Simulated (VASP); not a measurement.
# BN (P6_3mc) in VASP: single point with HSE06

Aim: the single point of BN with HSE06.

All numbers are computed with VASP 6.6.1; they aren't measurements. Logs are shortened: lines on timing, memory, paths and dates and some standing lists are left out, and cuts for length are marked.

### 1 The cell of the first run

It takes space group P6_3mc (No. 186, hexagonal). Conventional cell: a = 2.536 Å, b = 2.536 Å, c = 4.199 Å, α = 90.00°, β = 90.00°, γ = 120.00°. Within 2.1 Å of N (site symmetry 3m) lie 4 B at 1.56 to 1.57 Å. Within 2.1 Å of B (site symmetry 3m) lie 4 N at 1.56 to 1.57 Å.

### 2 Single point, HSE06

File POSCAR:

```
BN
1.0
    2.5360000000      0.0000000000      0.0000000000
   -1.2680000000      2.1962404240      0.0000000000
    0.0000000000      0.0000000000      4.1990000000
N B
2 2
Direct
    0.3333333333      0.6666666667      0.8750000000
    0.6666666667      0.3333333333      0.3750000000
    0.3333333333      0.6666666667      0.5000000000
    0.6666666667      0.3333333333      0.0000000000
```

File INCAR.step1:

```
PREC = Accurate ; ENCUT = 520
EDIFF = 1E-5 ; ISMEAR = 0
SIGMA = 0.01 ; LREAL = False
LASPH = True ; NELM = 80
ALGO = Normal ; ISIF = 2
LWAVE = True ; LCHARG = False
GGA = PE ; NBANDS = 16
LUSENCCL = False
```

File INCAR.step2:

```
PREC = Accurate ; ENCUT = 520
EDIFF = 1E-6 ; ISMEAR = 0
SIGMA = 0.01 ; LREAL = False
LASPH = True ; NELM = 80
ALGO = Normal ; ISIF = 2
LWAVE = False ; LCHARG = False
GGA = PE ; LHFCALC = True
HFSCREEN = 0.2079 ; PRECFOCK = Normal
ISTART = 1 ; NBANDS = 16
LUSENCCL = False
```

File KPOINTS:

```
Automatic mesh
0
Gamma
  6 6 3
```

Potentials or basis: VASP PAW PBE potentials, release 64 (N, B).

Started as:

```sh
> cat potpaw_PBE.64/N/POTCAR potpaw_PBE.64/B/POTCAR > POTCAR
> cp INCAR.step1 INCAR
> mpirun -np 1 vasp_std > vasp.out
> cp INCAR.step2 INCAR
> mpirun -np 1 vasp_std > vasp.out
```

OUTCAR:

```text
PREC = Accurate
   ENCUT = 520
   EDIFF = 1E-6
   ISMEAR = 0
   LREAL = False
   LASPH = True
   NELM = 80
   ISIF = 2
   GGA = PE
   LHFCALC = True
   HFSCREEN = 0.2079
   PRECFOCK = Normal
   ISTART = 1

 ion  position               nearest neighbor table
   1  0.333  0.667  0.875-   4 1.56   4 1.56   4 1.56   3 1.57
   2  0.667  0.333  0.375-   3 1.56   3 1.56   3 1.56   4 1.57
   3  0.333  0.667  0.500-   2 1.56   2 1.56   2 1.56   1 1.57
   4  0.667  0.333  0.000-   1 1.56   1 1.56   1 1.56   2 1.57

  LATTYP: Found a hexagonal cell.
 ALAT       =     2.5360000000
 C/A-ratio  =     1.6557570978

  Lattice vectors:

 A1 = (   2.5360000000,   0.0000000000,   0.0000000000)
 A2 = (  -1.2680000000,   2.1962404240,   0.0000000000)
 A3 = (   0.0000000000,   0.0000000000,   4.1990000000)

Analysis of symmetry for initial positions (statically):
=====================================================================
 Subroutine PRICEL returns:
 Original cell was already a primitive cell.

 Routine SETGRP: Setting up the symmetry group for a
 hexagonal supercell.

 Subroutine GETGRP returns: Found 12 space group operations
 (whereof  6 operations were pure point group operations)
 out of a pool of 24 trial point group operations.

The static configuration has the point symmetry C_3v.
 The point group associated with its full space group is C_6v.

Analysis of symmetry for dynamics (positions and initial velocities):
=====================================================================
 Subroutine PRICEL returns:
 Original cell was already a primitive cell.

 Routine SETGRP: Setting up the symmetry group for a
 hexagonal supercell.

 Subroutine GETGRP returns: Found 12 space group operations
 (whereof  6 operations were pure point group operations)
 out of a pool of 24 trial point group operations.

The dynamic configuration has the point symmetry C_3v.
 The point group associated with its full space group is C_6v.

 Subroutine INISYM returns: Found 12 space group operations
 (whereof  6 operations are pure point group operations),
 and found     1 'primitive' translations

[... 93 lines left out ...]
   ISIF   =      2    stress and relaxation
   ISYM   =      3    0-nonsym 1-usesym 2-fastsym
   POTIM  = 0.5000    time-step for ionic-motion
   TEBEG  =    0.0;   TEEND  =   0.0 temperature during run
   PSTRESS=    0.0 pullay stress
   NELECT =      16.0000    total number of electrons
   NUPDOWN=      -1.0000    fix difference up-down
   EMIN   =  10.00;   EMAX   =-10.00  energy-range for DOS
   EFERMI =   0.00;   METHOD = LEGACY
   ISMEAR =     0;   SIGMA  =   0.01  broadening in eV -4-tet -1-fermi 0-gaus
   EFERMI_NEDOS =   21; number of points for ismear=-14 and -15
   IALGO  =     38    algorithm
   IMIX   =      1    mixing-type and parameters
     AMIX     =   0.40;   BMIX     =  1.00
     AMIX_MAG =   1.60;   BMIX_MAG =  1.00
  volume/ion in A,a.u.               =       5.85        39.46
  Fermi-wavevector in a.u.,A,eV,Ry     =   1.442524  2.725976 28.312044  2.080877
  Thomas-Fermi vector in A             =   2.561035
   LORBIT       =      0    0 simple, 1 ext, 2 COOP (PROOUT), +10 PAW based schemes
   GGA     = PE    functional components
   LHFCALC =     T    Hartree Fock is set to
   PRECFOCK=normal    Normal, Fast or Accurate (Low or Medium for compatibility)
   ENCUT4O =  -1.0   cutoff for four orbital integrals eV
   NKREDX  =     1    reduce k-point grid by
   NKREDY  =     1    reduce k-point grid by
   NKREDZ  =     1    reduce k-point grid by
   AEXX    =    0.2500 exact exchange contribution
   HFSCREEN=    0.2079 screening length (either q_TF or 0.3 A-1)
   HFSCREENC=   0.2079 screening length for correlation (either q_TF or 0.3 A-1)
   ENCUTFOCK=  -1.0 apply spherical cutoff to Coloumb kernel
   IVDW    =     0    specifies the selected vdW correction
   LEPSILON=     F    determine dielectric tensor
   LRPA    =     F    only Hartree local field effects (RPA)
 non-spin polarized calculation
 Gauss-broadening in eV      SIGMA  =   0.01
  energy-cutoff  :      520.00
  volume of cell :       23.39
 maximum number of plane-waves:       640
 NGX is ok and might be reduce to    20
  NGX = 16; NGY = 16; NGZ = 24

 number of electron      15.9999999 magnetization

 Free energy of the ion-electron system (eV)
  ---------------------------------------------------
  ext. energy  EPLUGINS =         0.00000000
  ---------------------------------------------------
  free energy    TOTEN  =       -40.57800774 eV

  energy without entropy =      -40.57800774  energy(sigma->0) =      -40.57800774

 E-fermi :   6.8738     XC(G=0): -10.5179

 val. band max:        6.8285515804   @ k =   0.0000   0.0000   0.0000
 cond. band min:      13.3532368190   @ k =   0.3333   0.3333   0.0000
 fundamental gap:      6.5246852386
 Fermi energy:         6.8738200026

 k-point     1 :       0.0000    0.0000    0.0000
  band No.  band energies     occupation
      1     -15.5775      2.00000
      2     -11.0833      2.00000
      3      -5.1298      2.00000
      4       4.5205      2.00000
      5       4.5205      2.00000
      6       6.5848      2.00000
[... 243 lines left out ...]
      3      -2.5831      2.00000
      4      -2.5831      2.00000
      5      -2.4775      2.00000
      6      -0.5292      2.00000
[... 8 lines left out ...]
     15      25.9706      0.00000
     16      25.9706      0.00000

------------------------ aborting loop because EDIFF is reached ----------------------------------------

  FORCE on cell =-STRESS in cart. coord.  units (eV):
  Direction    XX          YY          ZZ          XY          YZ          ZX
  --------------------------------------------------------------------------------------
  -------------------------------------------------------------------------------------
  Total       -0.0050901     -0.0050901     -0.2529175      0.0000000      0.0000000      0.0000000
  in kB       -0.3487050     -0.3487050    -17.3266418      0.0000000      0.0000000      0.0000000
  external PRESSURE =      -6.0080172 kB  Pullay stress =       0.0000000 kB

 VOLUME and BASIS-vectors are now :
 -----------------------------------------------------------------------------
  energy-cutoff  :      520.00
  volume of cell :       23.39
      direct lattice vectors                 reciprocal lattice vectors
     2.536000000  0.000000000  0.000000000     0.394321767  0.227661778 -0.000000000
    -1.268000000  2.196240424  0.000000000     0.000000000  0.455323556  0.000000000
     0.000000000  0.000000000  4.199000000     0.000000000 -0.000000000  0.238151941

 POSITION                                       TOTAL-FORCE (eV/Angst)
 -----------------------------------------------------------------------------------
     -0.00000      1.46416      3.67413         0.000000     -0.000000     -0.039335
      1.26800      0.73208      1.57462        -0.000000      0.000000     -0.039335
     -0.00000      1.46416      2.09950        -0.000000     -0.000000      0.039335
      1.26800      0.73208      0.00000        -0.000000      0.000000      0.039335
 -----------------------------------------------------------------------------------
    total drift:                                0.000000     -0.000000     -0.000039

  FREE ENERGIE OF THE ION-ELECTRON SYSTEM (eV)
  ---------------------------------------------------
  free  energy   TOTEN  =       -40.5780077402 eV

  energy  without entropy=      -40.5780077402  energy(sigma->0) =      -40.57800774
```

OUTCAR.step1:

```text
PREC = Accurate
   ENCUT = 520
   EDIFF = 1E-5
   ISMEAR = 0
   LREAL = False
[... 485 lines left out ...]
     -0.00000      1.46416      3.67413        -0.000000      0.000000     -0.054584
      1.26800      0.73208      1.57462         0.000000     -0.000000     -0.054584
     -0.00000      1.46416      2.09950        -0.000000      0.000000      0.054584
      1.26800      0.73208      0.00000        -0.000000      0.000000      0.054584
 -----------------------------------------------------------------------------------
    total drift:                               -0.000000      0.000000     -0.000970

  FREE ENERGIE OF THE ION-ELECTRON SYSTEM (eV)
  ---------------------------------------------------
  free  energy   TOTEN  =       -34.8125211806 eV

  energy  without entropy=      -34.8125211806  energy(sigma->0) =      -34.81252118
```

Run time: 6.9 min. Hardware: 1 × NVIDIA H100 80GB with 1 thread of AMD EPYC 7R13 (Zen 3), shared host; peak memory 1.2 GiB.

Results:

- Free energy: -40.5780 eV
- Pressure: -0.6 GPa
- Largest force: 0.039 eV/Å
- Band gap on the k mesh: 6.52 eV, indirect (least direct gap 10.03 eV)

Forces in eV/Å, atoms in the order of the input:
```
N    0.000  0.000 -0.039
N    0.000  0.000 -0.039
B    0.000  0.000  0.039
B    0.000  0.000  0.039
```

Levels at points of the mesh, in eV from the valence-band top:
| k point | band 5 | band 6 | band 7 | band 8 | band 9 | band 10 | band 11 | band 12 |
| --- | --- | --- | --- | --- | --- | --- | --- | --- |
| (0.00, 0.00, 0.00) | -2.31 | -0.24 | 0.00 | 0.00 | 10.15 | 10.15 | 10.35 | 11.38 |
| (0.50, 0.00, 0.00) | -7.56 | -5.45 | -4.73 | -2.32 | 8.21 | 9.54 | 12.52 | 13.36 |

Caveat: the k points lie up to 0.50 Å⁻¹ apart; the PAW data sets were made with another functional, which shifts forces and pressure a little. A k mesh can miss the band edges.
